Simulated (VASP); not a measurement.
# A VASP study of Sn (PBE + D3(BJ)): structure first, properties next, part 2 of 4

How well does PBE + D3(BJ) reproduce what experiment finds for Sn? The cell is relaxed first, and properties follow on it. The start is a cell from a database of measured crystal structures.

VASP 6.6.1; PBE with D3(BJ); plane waves and PAW (Sn_d).

So far. Step 2 (Relaxing cell and atoms (PBE + D3(BJ))): It ends with forces that vanish by symmetry and a pressure of 0.04 GPa. The volume lies +0.1 % from that of the database's start. Step 3 (Single point with fields (PBE + D3(BJ))): In this run the pressure is 0.02 GPa, small enough to go on. The relaxed cell has a = 5.797, c = 3.236 Å (conventional setting).

The database entry behind the starting cell differs from later determinations by our own check (about 0.15 % long, nanocrystals), so it need not match the best structure at ambient conditions.

## Step 4: Band structure (PBE + D3(BJ))

Levels along the symmetry lines show where the bands peak and cross; KPOINTS_OPT computes them in the converged potential.

Contents of INCAR:

```
SYSTEM = Sn
PREC = Accurate
ENCUT = 400
EDIFF = 1E-06
NELM = 100
ISMEAR = 1
SIGMA = 0.2
LREAL = .FALSE.
ALGO = Normal
GGA = PE
IVDW = 12
NBANDS = 26
LORBIT = 11
LWAVE = .FALSE.
LCHARG = .FALSE.
KPAR = 2
```

Contents of POSCAR:

```
Sn
1.0
   -2.8984441621      2.8984441621      1.6181218377
    2.8984441621     -2.8984441621      1.6181218377
    2.8984441621      2.8984441621     -1.6181218377
Sn
2
Direct
    0.0000000000      0.0000000000      0.0000000000
    0.7500000000      0.2500000000      0.5000000000
```

Contents of KPOINTS:

```
Automatic mesh
0
Gamma
8 8 8
0 0 0
```

Contents of KPOINTS_OPT:

```
Line mode
16
Line-mode
Reciprocal
  0.00000000   0.00000000   0.00000000 GAMMA
  0.00000000   0.00000000   0.50000000 X

  0.00000000   0.00000000   0.50000000 X
 -0.50000000   0.50000000   0.50000000 M

 -0.50000000   0.50000000   0.50000000 M
  0.00000000   0.00000000   0.00000000 GAMMA

  0.00000000   0.00000000   0.00000000 GAMMA
  0.32791706   0.32791706  -0.32791706 Z

  0.32791706   0.32791706  -0.32791706 Z
  0.25000000   0.25000000   0.25000000 P

  0.25000000   0.25000000   0.25000000 P
  0.00000000   0.50000000   0.00000000 N

  0.00000000   0.50000000   0.00000000 N
 -0.32791706   0.67208294   0.32791706 Z1

 -0.32791706   0.67208294   0.32791706 Z1
 -0.50000000   0.50000000   0.50000000 M

  0.00000000   0.00000000   0.50000000 X
  0.25000000   0.25000000   0.25000000 P
```

Potentials, in the order of the species: Sn_d (PBE family, release 64).

Launch:

```console
$ mpirun -np 2 vasp_std
```

What it wrote:

```text
[... set-up lines as in an earlier step ...]
 entering main loop
       N       E                     dE             d eps       ncg     rms          rms(c)
DAV:   1     0.212204023582E+03    0.21220E+03   -0.11594E+04  3284   0.145E+03
DAV:   2     0.164474679742E+02   -0.19576E+03   -0.18928E+03  3196   0.357E+02
DAV:   3    -0.687645885768E+01   -0.23324E+02   -0.23140E+02  3480   0.109E+02
DAV:   4    -0.757844513309E+01   -0.70199E+00   -0.70143E+00  3692   0.211E+01
DAV:   5    -0.760347437984E+01   -0.25029E-01   -0.25028E-01  4456   0.367E+00    0.239E+00
DAV:   6    -0.758665501551E+01    0.16819E-01   -0.23743E-02  4184   0.199E+00    0.135E+00
DAV:   7    -0.758232530689E+01    0.43297E-02   -0.15671E-02  4302   0.158E+00    0.160E-01
DAV:   8    -0.758226769080E+01    0.57616E-04   -0.22805E-03  3854   0.529E-01    0.353E-02
DAV:   9    -0.758227764718E+01   -0.99564E-05   -0.76557E-05  3786   0.737E-02    0.987E-03
DAV:  10    -0.758227777149E+01   -0.12431E-06   -0.58188E-06  3950   0.205E-02
   1 F= -.83601162E+01 E0= -.83606224E+01  d E =0.151853E-02
 Start KPOINTS_OPT (optional k-point list driver)
k-point batch [1-59\144]
       N       E                     dE             ncg
DAV:   1    -0.118774872200E+04   -0.25603E+05     3358
DAV:   2    -0.129067395823E+05   -0.11719E+05     3140
DAV:   3    -0.143397171860E+05   -0.14330E+04     3502
DAV:   4    -0.143825671910E+05   -0.42850E+02     3626
DAV:   5    -0.143840472533E+05   -0.14801E+01     4570
DAV:   6    -0.143840742074E+05   -0.26954E-01     3852
DAV:   7    -0.143840750189E+05   -0.81149E-03     4576
DAV:   8    -0.143840750234E+05   -0.44412E-05     2818
DAV:   9    -0.143840750240E+05   -0.58725E-06     2784
[...]
k-point batch [119-144\144]
       N       E                     dE             ncg
DAV:   1     0.298224719380E+05   -0.19835E+05     1442
DAV:   2     0.246760929564E+05   -0.51464E+04     1392
DAV:   3     0.240596571875E+05   -0.61644E+03     1570
DAV:   4     0.240413505114E+05   -0.18307E+02     1604
DAV:   5     0.240406986077E+05   -0.65190E+00     1900
DAV:   6     0.240406891786E+05   -0.94291E-02     1684
DAV:   7     0.240406888404E+05   -0.33819E-03     1922
DAV:   8     0.240406888385E+05   -0.19212E-05     1232
DAV:   9     0.240406888382E+05   -0.23539E-06     1020
```

The job ended after 30 s (2 MPI ranks of Intel Xeon 6975P-C (Granite Rapids), shared host; peak memory 0.43 GiB; 58 s of CPU time).

Parts of OUTCAR (step 4):

```text
 Found     59 irreducible k-points:

   k-points           NKPTS =     59   k-points in BZ     NKDIM =     59   number of bands    NBANDS=     26

   NELECT =      28.0000    total number of electrons

 E-fermi :   7.9164

 k-point     2 :       0.1250    0.0000    0.0000
  band No.  band energies     occupation
    ...
     10     -13.2128      2.00000
     11      -2.8650      2.00000
     12       4.1579      2.00000
     13       6.0782      2.00000
     14       7.0296      2.00000
     15      11.5267     -0.00000
     16      12.0692      0.00000
     17      12.5322      0.00000
     18      13.6328      0.00000
     19      14.1033      0.00000
    ...

 k-point     3 :       0.2500    0.0000    0.0000
  band No.  band energies     occupation
    ...
      9     -13.3372      2.00000
     10     -13.2368      2.00000
     11      -1.9624      2.00000
     12       3.8485      2.00000
     13       6.1984      2.00000
     14       8.3862     -0.00443
     15       8.9844     -0.00000
     16      10.0436     -0.00000
     17      12.2512      0.00000
     18      12.3803      0.00000
    ...

 Edisp (eV)   -0.77784

  Total       0.00063     0.00063     0.02243     0.00000     0.00000     0.00000
  in kB       0.01855     0.01855     0.66090     0.00000     0.00000     0.00000
  external pressure =        0.23 kB  Pullay stress =        0.00 kB

 POSITION                                       TOTAL-FORCE (eV/Angst)
 -----------------------------------------------------------------------------------
      0.00000      0.00000      0.00000         0.000000     -0.000000      0.000000
      0.00000      2.89844      0.80906        -0.000000      0.000000     -0.000000
 -----------------------------------------------------------------------------------
    total drift:                                0.000000     -0.000000      0.000000

  FREE ENERGIE OF THE ION-ELECTRON SYSTEM (eV)
  ---------------------------------------------------
  free  energy   TOTEN  =        -8.3601162106 eV

  energy  without entropy=       -8.3616347387  energy(sigma->0) =       -8.36062239

[... 11 parts as in an earlier step ...]

[... 3 further parts left out ...]
```

Spin-orbit coupling is off here; with elements this heavy it splits and shifts levels by tenths of an eV or more.

This step gave:

```yaml
bands: 26
pressure: 0.02327 GPa
```

The electronic bands at the labelled points (eV, zero at the Fermi level; # counts the bands kept):

```csv
point,#1,#2,#3,#4,#5,#6,#7,#8
Γ,-11.08,-3.35,-1.85,-1.85,3.10,6.45,6.45,6.51
0.47 of the way,-10.58,-5.85,-1.26,-0.19,3.85,4.54,5.29,6.08
X,-8.80,-8.80,0.74,0.74,1.81,1.81,5.68,5.68
0.47 of the way,-8.34,-8.34,-2.49,-2.49,4.95,4.95,6.06,6.06
M,-7.40,-7.40,-4.74,-4.74,4.63,4.63,9.73,9.73
0.47 of the way,-9.78,-6.42,-3.79,-0.32,3.92,5.36,5.46,7.26
Γ,-11.08,-3.35,-1.85,-1.85,3.10,6.45,6.45,6.51
0.53 of the way,-9.30,-2.17,-0.71,-0.71,-0.38,0.01,3.23,3.23
Z,-6.56,-5.56,-3.01,-3.01,-2.94,3.31,5.67,5.67
0.53 of the way,-6.68,-5.68,-3.94,-1.04,0.23,0.61,4.87,4.98
P,-6.07,-6.07,-3.49,-3.49,3.68,3.68,4.03,4.03
0.47 of the way,-6.75,-5.47,-3.57,-2.48,1.13,3.22,3.61,4.52
N,-7.04,-5.44,-2.24,-1.58,-1.21,2.25,2.92,4.78
0.47 of the way,-6.84,-5.32,-3.35,-1.94,-0.35,0.84,3.46,5.81
Z1,-6.56,-5.56,-3.01,-3.01,-2.94,3.31,5.67,5.67
0.47 of the way,-7.10,-6.83,-4.23,-4.23,0.01,6.51,8.51,8.51
M,-7.40,-7.40,-4.74,-4.74,4.63,4.63,9.73,9.73
jump to X,-8.80,-8.80,0.74,0.74,1.81,1.81,5.68,5.68
0.47 of the way,-8.02,-8.02,0.13,0.13,2.38,2.38,2.62,2.62
P,-6.07,-6.07,-3.49,-3.49,3.68,3.68,4.03,4.03
```

The electronic bands as a text plot (rows in eV, shown from -8.0 to 6.9 only; labels by their first letter):

```
    6.6 |****           * ****             ***       * **
    5.9 |******  *       **   *    *             **   *
    5.3 | **   **      **  * *    *   ***          **    *
    4.7 |  *    ********  *   ** *   *  ****  ***  *      *
    4.1 | ***                   *   *      ***       *   *      *
    3.5 |                 ** *** * *        **    *        *  ***
    2.8 |*  ** *        *   *     *   *    *  ****  *       ***
    2.2 |     *          *     *     *    *    **  *    *  ***
    1.6 |    **          *      *   *  *  *  *   *        *
    1.0 |    **                         **        *       **
    0.4 |   * *         * *        *          *        *    *
   -0.3 |  * * *                 **                          *
   -0.9 | * *              *    ***     *      * **   *
   -1.5 |***    *      *     ***   *   * *     ***            *
   -2.1 |*                 **    ** *  *  *   * * ** *
   -2.7 |        *    *   *    **  * **    * * * * **          *
   -3.4 |*              **  ***    *****    * *   ****          *
   -4.0 |         *  * *   *            **** *        *
   -4.6 | *        ****             *                  ***
   -5.2 |                 *          ***      *******
   -5.8 |  *            **              ******       *
   -6.5 |   *          *             *********     ****        **
   -7.1 |            **             *         *****   ****    *
   -7.7 |    *    ****             *                     *   *
         Γ    X     M       Γ        Z      P   N   Z   M|X     P
```

There is no gap at this level.

## Step 5: Density of states (PBE + D3(BJ))

Here the states are counted by energy and projected on the atoms. The mesh is finer than in the run before.

Changes to INCAR since step 4:

```diff
@@ -5,3 +5,3 @@
 NELM = 100
-ISMEAR = 1
+ISMEAR = -5
 SIGMA = 0.2
@@ -16 +16,2 @@
 KPAR = 2
+NEDOS = 2001
```

POSCAR is that of step 4.

Contents of KPOINTS:

```
Automatic mesh
0
Gamma
12 12 12
0 0 0
```

Launch:

```console
$ mpirun -np 2 vasp_std
```

What it wrote:

```text
[... set-up lines as in an earlier step ...]
 entering main loop
       N       E                     dE             d eps       ncg     rms          rms(c)
DAV:   1     0.216401987881E+03    0.21640E+03   -0.11495E+04  9044   0.144E+03
DAV:   2     0.173278864795E+02   -0.19907E+03   -0.19259E+03  8654   0.366E+02
DAV:   3    -0.684789880084E+01   -0.24176E+02   -0.24007E+02  9690   0.111E+02
DAV:   4    -0.758400933096E+01   -0.73611E+00   -0.73549E+00 10176   0.216E+01
DAV:   5    -0.760942680156E+01   -0.25417E-01   -0.25408E-01 12290   0.370E+00    0.240E+00
DAV:   6    -0.759230712097E+01    0.17120E-01   -0.24921E-02 11640   0.200E+00    0.135E+00
DAV:   7    -0.758778628720E+01    0.45208E-02   -0.16201E-02 11930   0.160E+00    0.161E-01
DAV:   8    -0.758773735991E+01    0.48927E-04   -0.24385E-03 10634   0.539E-01    0.352E-02
DAV:   9    -0.758772194775E+01    0.15412E-04   -0.81394E-05 10640   0.773E-02    0.109E-02
DAV:  10    -0.758771472064E+01    0.72271E-05   -0.65172E-06 10878   0.216E-02    0.233E-03
DAV:  11    -0.758771632954E+01   -0.16089E-05   -0.25506E-07  5854   0.540E-03    0.891E-04
DAV:  12    -0.758771606174E+01    0.26779E-06   -0.83098E-08  5038   0.316E-03
   1 F= -.83655545E+01 E0= -.83655545E+01  d E =0.000000E+00
 -----------------------------------------------------------------------------
|                                                                             |
|           W    W    AA    RRRRR   N    N  II  N    N   GGGG   !!!           |
|           W    W   A  A   R    R  NN   N  II  NN   N  G    G  !!!           |
|           W    W  A    A  R    R  N N  N  II  N N  N  G       !!!           |
|           W WW W  AAAAAA  RRRRR   N  N N  II  N  N N  G  GGG   !            |
|           WW  WW  A    A  R   R   N   NN  II  N   NN  G    G                |
|           W    W  A    A  R    R  N    N  II  N    N   GGGG   !!!           |
|                                                                             |
|     Tetrahedron method does not include variations of the Fermi             |
|     occupations, so forces and stress will be inaccurate. We suggest        |
|     using a different smearing scheme ISMEAR = 1 or 2 for metals in         |
|     relaxations.                                                            |
|                                                                             |
 -----------------------------------------------------------------------------
```

It took 34 s on 2 MPI ranks; peak memory 0.52 GiB.

From OUTCAR (step 5):

```text
   k-points           NKPTS =    163   k-points in BZ     NKDIM =    163   number of bands    NBANDS=     26

   NELECT =      28.0000    total number of electrons

 E-fermi :   7.9618

 k-point     1 :       0.0000    0.0000    0.0000
  band No.  band energies     occupation
    ...
     10     -13.1980      2.00000
     11      -3.1667      2.00000
     12       4.5600      2.00000
     13       6.0709      2.00000
     14       6.0709      2.00000
     15      11.0180      0.00000
     16      14.3636      0.00000
     17      14.3636      0.00000
     18      14.4238      0.00000
     19      14.5159      0.00000
    ...

 Edisp (eV)   -0.77784

  Total       0.20996     0.20996    -0.40810     0.00000     0.00000     0.00000
  in kB       6.18666     6.18666   -12.02482     0.00000     0.00000     0.00000
  external pressure =        0.12 kB  Pullay stress =        0.00 kB

 POSITION                                       TOTAL-FORCE (eV/Angst)
 -----------------------------------------------------------------------------------
      0.00000      0.00000      0.00000        -0.000000      0.000000     -0.000000
      0.00000      2.89844      0.80906         0.000000     -0.000000      0.000000
 -----------------------------------------------------------------------------------
    total drift:                                0.000000      0.000000      0.000000

  FREE ENERGIE OF THE ION-ELECTRON SYSTEM (eV)
  ---------------------------------------------------
  free  energy   TOTEN  =        -8.3655545009 eV

  energy  without entropy=       -8.3655545009  energy(sigma->0) =       -8.36555450

[... 7 parts as in an earlier step ...]

[... 9 further parts left out ...]
```

With tetrahedra the forces and stress of a metal are not exact derivatives of the energy.

This step gave:

```
SCF cycles             : 12
irreducible k-points   : 163
free energy (TOTEN)    : -8.366 eV
Fermi energy           : 7.962 eV
pressure               : 0.01162 GPa
DOS at the Fermi level : 0.9274 states/eV/cell
```

The density of states has structure finer than the step of the table below, so its rows give means over 0.5 eV, whole bins alone (the curve runs from -12.0 to 7.38 eV). Peaks (eV: height): total -7.15: 1.20, -1.39: 1.51, 2.56: 1.28, 4.37: 1.72; Sn p -1.39: 0.694, 2.56: 0.511, 4.37: 0.707; Sn s -7.15: 0.704, -5.41: 0.401; Sn d 4.37: 0.139.

States under -12.0 eV and over 7.4 eV are left out. Table of density of states by energy, zero at the Fermi level; means over each step; values in states/eV/cell:

```csv
energy (eV),total,Sn p,Sn s,Sn d
-11.5,0,0,0,0
-11.0,0.0948,9.1e-4,0.0522,0
-10.5,0.272,0.00620,0.148,3.6e-5
-10.0,0.375,0.0141,0.200,6.0e-4
-9.5,0.460,0.0233,0.243,0.00136
-9.0,0.554,0.0339,0.292,0.00264
-8.5,0.605,0.0414,0.321,0.00409
-8.0,0.720,0.0512,0.390,0.00668
-7.5,0.935,0.0610,0.530,0.0121
-7.0,1.09,0.0685,0.643,0.0158
-6.5,0.554,0.0500,0.310,0.00734
-6.0,0.552,0.0581,0.305,0.00697
-5.5,0.666,0.0852,0.355,0.00790
-5.0,0.458,0.0630,0.243,0.00536
-4.5,0.389,0.0808,0.162,0.00418
-4.0,0.466,0.136,0.123,0.00579
-3.5,0.922,0.335,0.118,0.0141
-3.0,0.936,0.353,0.107,0.0177
-2.5,0.913,0.369,0.0759,0.0205
-2.0,1.07,0.464,0.0628,0.0258
-1.5,1.40,0.640,0.0648,0.0360
-1.0,1.12,0.507,0.0630,0.0349
-0.5,1.01,0.442,0.0797,0.0377
0.0,0.921,0.391,0.0885,0.0402
0.5,0.986,0.403,0.114,0.0477
1.0,1.00,0.399,0.126,0.0520
1.5,0.849,0.339,0.0987,0.0476
2.0,1.06,0.428,0.115,0.0627
2.5,1.22,0.488,0.120,0.0763
3.0,1.10,0.404,0.0766,0.0904
3.5,1.30,0.463,0.0666,0.123
4.0,1.58,0.607,0.0713,0.137
4.5,1.61,0.669,0.0713,0.132
5.0,1.41,0.603,0.0532,0.114
5.5,1.38,0.614,0.0399,0.104
6.0,1.16,0.515,0.0265,0.0937
6.5,1.08,0.380,0.0197,0.136
7.0,0.998,0.263,0.0218,0.162
```

The finer mesh and the other smearing move the Fermi level by +0.05 eV from the 8×8×8 run, a small shift, which tests the Fermi level alone. Of the states within 0.3 eV of the Fermi level, the largest shares in the PAW spheres are Sn p 42 % and Sn s 10 %. The rest lies in smaller channels or between the spheres.

[end of part 2 of 4]

[Lines on the potential files, build, host, timing and source positions are cut from VASP's logs without a mark.]

[Logs are printed without paths, hosts, clocks, repeated set-up lines and the standing remarks that a program may print on its own settings, such as how far it seeks lower states.]

[Hosts, paths, dates, database ids (printed as entryN), source tags and the programs' standing remarks are cut or masked in the printed files.]

[A measured line is paired with the nearest computed mode of its activity, which favours agreement.]

[In band tables of VASP the shares of atoms and orbitals are scaled to a sum of 1 inside the atoms' spheres.]
